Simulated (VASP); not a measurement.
# TlSn (P4/mmm) in VASP: a series of runs, part 3 of 3

VASP 6.6.1. The steps go on from the part before.

## Step 6: Electric field gradients, r2SCAN, collinear spin

The input, POSCAR:

```
TlSn
1.0
    2.6633557366      0.0000000000      0.0000000000
    0.0000000000      2.6633557366      0.0000000000
    0.0000000000      0.0000000000      3.2235275613
Tl Sn
1 1
Direct
    0.0000000000      0.0000000000      0.0000000000
    0.5000000000      0.5000000000      0.5000000000
```

The input, INCAR.step1:

```
ALGO = Normal ; EDIFF = 1E-4
ENCUT = 520 ; GGA = PE
ISMEAR = -1 ; ISPIN = 2
LASPH = T ; LCHARG = F
LREAL = F ; LWAVE = T
MAGMOM = 3 1 ; NBANDS = 24
NELM = 150 ; PREC = Accurate
SIGMA = 0.05
```

The input, INCAR.step2:

```
ALGO = Normal ; EDIFF = 1E-8
ENCUT = 520 ; ISIF = 2
ISMEAR = -1 ; ISPIN = 2
ISTART = 1 ; LASPH = T
LCHARG = F ; LEFG = T
LMIXTAU = T ; LORBIT = 11
LREAL = F ; LWAVE = F
MAGMOM = 3 1 ; METAGGA = R2SCAN
NBANDS = 24 ; NELM = 150
PREC = Accurate ; SIGMA = 0.05
```

The input, KPOINTS:

```
k-points
0
Gamma
  10 10 8
```

Potentials or basis: VASP PAW PBE potentials, release 64 (Tl_d, Sn_d).

The run is started by

```console
$ cat potpaw_PBE.64/Tl_d/POTCAR potpaw_PBE.64/Sn_d/POTCAR > POTCAR
$ cp INCAR.step1 INCAR
$ mpirun -np 1 vasp_std > vasp.out
$ cp INCAR.step2 INCAR
$ mpirun -np 1 vasp_std > vasp.out
```

OUTCAR:

```text
EDIFF = 1E-8
   ENCUT = 520
   ISIF = 2
   ISMEAR = -1
   ISPIN = 2
   ISTART = 1
   LASPH = T
   LORBIT = 11
   LREAL = F
   METAGGA = R2SCAN
   NELM = 150
   PREC = Accurate

 ion  position               nearest neighbor table
   1  0.000  0.000  0.000-   2 2.48   2 2.48   2 2.48   2 2.48   2 2.48   2 2.48   2 2.48   2 2.48

   2  0.500  0.500  0.500-   1 2.48   1 2.48   1 2.48   1 2.48   1 2.48   1 2.48   1 2.48   1 2.48

  LATTYP: Found a simple tetragonal cell.
 ALAT       =     2.6633557366
 C/A-ratio  =     1.2103255742

  Lattice vectors:

 A1 = (   2.6633557366,   0.0000000000,   0.0000000000)
 A2 = (   0.0000000000,   2.6633557366,   0.0000000000)
 A3 = (   0.0000000000,   0.0000000000,   3.2235275613)

Analysis of symmetry for initial positions (statically):
=====================================================================
 Subroutine PRICEL returns:
 Original cell was already a primitive cell.

 Routine SETGRP: Setting up the symmetry group for a
 simple tetragonal supercell.

 Subroutine GETGRP returns: Found 16 space group operations
 (whereof 16 operations were pure point group operations)
 out of a pool of 16 trial point group operations.

The static configuration has the point symmetry D_4h.

Analysis of symmetry for dynamics (positions and initial velocities):
=====================================================================
 Subroutine PRICEL returns:
 Original cell was already a primitive cell.

 Routine SETGRP: Setting up the symmetry group for a
 simple tetragonal supercell.

 Subroutine GETGRP returns: Found 16 space group operations
 (whereof 16 operations were pure point group operations)
 out of a pool of 16 trial point group operations.

The dynamic configuration has the point symmetry D_4h.

Analysis of structural, dynamic, and magnetic symmetry:
=====================================================================
 Subroutine PRICEL returns:
 Original cell was already a primitive cell.

 Routine SETGRP: Setting up the symmetry group for a
 simple tetragonal supercell.

 Subroutine GETGRP returns: Found 16 space group operations
 (whereof 16 operations were pure point group operations)
 out of a pool of 16 trial point group operations.

The overall configuration has the point symmetry D_4h.

 Subroutine INISYM returns: Found 16 space group operations
 (whereof 16 operations are pure point group operations),
 and found     1 'primitive' translations

----------------------------------------------------------------------------------------

                                     Primitive cell

  volume of cell :      22.8660

  direct lattice vectors                    reciprocal lattice vectors
     2.663355737  0.000000000  0.000000000     0.375466178  0.000000000  0.000000000
     0.000000000  2.663355737  0.000000000     0.000000000  0.375466178  0.000000000
[... 108 lines left out ...]
  Thomas-Fermi vector in A             =   2.804919
   LORBIT       =     11    0 simple, 1 ext, 2 COOP (PROOUT), +10 PAW based schemes
   METAGGA = R2SCAN    functional components
   LHFCALC =     F    Hartree Fock is set to
   AEXX    =    0.0000 exact exchange contribution
   IVDW    =     0    specifies the selected vdW correction
   LEPSILON=     F    determine dielectric tensor
   LRPA    =     F    only Hartree local field effects (RPA)
 spin polarized calculation
  energy-cutoff  :      520.00
  volume of cell :       22.87
 maximum number of plane-waves:       628
 NGX is ok and might be reduce to    20
   NGX =  9   NGY =  9   NGZ = 11

 number of electron      27.0000025 magnetization      -0.0000002

 number of electron      27.0000025 magnetization       0.0000001

 Free energy of the ion-electron system (eV)
  ---------------------------------------------------
  ext. energy  EPLUGINS =         0.00000000
  ---------------------------------------------------
  free energy    TOTEN  =       -60.55143195 eV

  energy without entropy =      -60.54659696  energy(sigma->0) =      -60.54901446

 E-fermi :  25.0319     XC(G=0): -16.9361

 val. band max:       25.0215553043   @ k =   0.5000   0.3000   0.1250
 cond. band min:      25.0930157428   @ k =   0.2000   0.2000   0.3750
 fundamental gap:      0.0714604385
 Fermi energy:        25.0318925934

 spin component 1

 k-point     1 :       0.0000    0.0000    0.0000
  band No.  band energies     occupation
      1      -1.5314      1.00000
      2      -1.3127      1.00000
      3      -0.4568      1.00000
      4      -0.4568      1.00000
      5      -0.0362      1.00000
      6       2.1186      1.00000
[... 637 lines left out ...]
     23      44.0797      0.00000
     24      47.4188      0.00000

 [... further k-points ...]

 spin component 2

 k-point     1 :       0.0000    0.0000    0.0000
  band No.  band energies     occupation
      1      -1.5314      1.00000
      2      -1.3127      1.00000
      3      -0.4568      1.00000
      4      -0.4568      1.00000
      5      -0.0362      1.00000
      6       2.1186      1.00000
[... 637 lines left out ...]
     23      44.0797      0.00000
     24      47.4188      0.00000

 [... further k-points ...]
[... 5 lines left out ...]
  --------------------------------------------------------------------------------------
  -------------------------------------------------------------------------------------
  Total       56.7439959     56.7439959     55.9210663      0.0000000      0.0000000     -0.0000000
  in kB     3975.9485385   3975.9485385   3918.2873611      0.0000000      0.0000000     -0.0000000
  external PRESSURE =    3956.7281460 kB  Pullay stress =       0.0000000 kB

 VOLUME and BASIS-vectors are now :
 -----------------------------------------------------------------------------
  energy-cutoff  :      520.00
  volume of cell :       22.87
      direct lattice vectors                 reciprocal lattice vectors
     2.663355737  0.000000000  0.000000000     0.375466178  0.000000000  0.000000000
     0.000000000  2.663355737  0.000000000     0.000000000  0.375466178  0.000000000
     0.000000000  0.000000000  3.223527561     0.000000000  0.000000000  0.310219156

 POSITION                                       TOTAL-FORCE (eV/Angst)
 -----------------------------------------------------------------------------------
      0.00000      0.00000      0.00000         0.000000      0.000000      0.000000
      1.33168      1.33168      1.61176         0.000000      0.000000      0.000000
 -----------------------------------------------------------------------------------
    total drift:                               -0.000000      0.000000      0.000000

  FREE ENERGIE OF THE ION-ELECTRON SYSTEM (eV)
  ---------------------------------------------------
  free  energy   TOTEN  =       -60.5514319520 eV

  energy  without entropy=      -60.5465969622  energy(sigma->0) =      -60.54901446

 Electric field gradients (V/A^2)
---------------------------------------------------------------------
 ion       V_xx      V_yy      V_zz      V_xy      V_xz      V_yz
---------------------------------------------------------------------
   1     140.539   140.539  -281.078     0.000     0.000     0.000
   2       5.083     5.083   -10.166    -0.000     0.000    -0.000
---------------------------------------------------------------------

 Electric field gradients after diagonalization (V/A^2)
 (convention: |V_zz| > |V_xx| > |V_yy|)
----------------------------------------------------------------------
 ion       V_xx      V_yy      V_zz     asymmetry (V_yy - V_xx)/ V_zz
----------------------------------------------------------------------
   1     140.539   140.539  -281.078       0.000
   2       5.083     5.083   -10.166       0.000
----------------------------------------------------------------------

           NMR quadrupolar parameters

 Cq : quadrupolar parameter    Cq=e*Q*V_zz/h
 eta: asymmetry parameters     (V_yy - V_xx)/ V_zz
 Q  : nuclear electric quadrupole moment in mb (millibarn)
----------------------------------------------------------------------
 ion       Cq(MHz)       eta       Q (mb)
----------------------------------------------------------------------
   1      -0.680       0.000       1.000
   2      -0.025       0.000       1.000
----------------------------------------------------------------------

 total charge

# of ion       s       p       d       tot
------------------------------------------
    1        1.329   1.482  10.023  12.834
    2        1.391   1.998  10.546  13.935
--------------------------------------------------
tot          2.719   3.480  20.569  26.769

 magnetization (x)

# of ion       s       p       d       tot
------------------------------------------
    1       -0.000  -0.000   0.000  -0.000
    2        0.000   0.000  -0.000   0.000
--------------------------------------------------
tot          0.000   0.000  -0.000   0.000
```

It took 2.2 min on 1 thread of Intel Xeon 6975P-C (Granite Rapids), shared host; peak memory 0.21 GiB.

The run converged, but its numbers aren't listed here, since they failed a check.

Caveat: the cell stands under pressure; without QUAD_EFG the Cq values of the log hold for a quadrupole moment of 1 mb, not for the nuclei; the PAW data sets were made with another functional, which shifts forces and pressure a little; spin-orbit coupling is left out, which moves the levels of the heavy elements.

## Step 7: Summary

```csv
cell,gap on the mesh (eV),pressure (GPa)
"a = 2.869, b = 2.869, c = 3.472 Å, 2 atoms",none,170.1
"a = 3.284, b = 3.284, c = 3.975 Å, 2 atoms",none,24.8
"a = 3.615, b = 3.615, c = 4.375 Å, 2 atoms",none,0.1
```

Alike in all rows: task electric field gradients; level r2SCAN; potentials or basis VASP PAW PBE potentials, release 64 (Tl_d, Sn_d); no spin polarisation; k mesh 10 × 10 × 8; cutoff (eV) 520; smearing fermi-dirac 0.05 eV.

Caveats: the PAW data sets were made with another functional, which shifts forces and pressure a little; spin-orbit coupling is left out, which moves the levels of the heavy elements; the cell stands under pressure (at least some runs).

Total energies depend on the potentials used, so only differences within one code and one set of settings carry meaning.
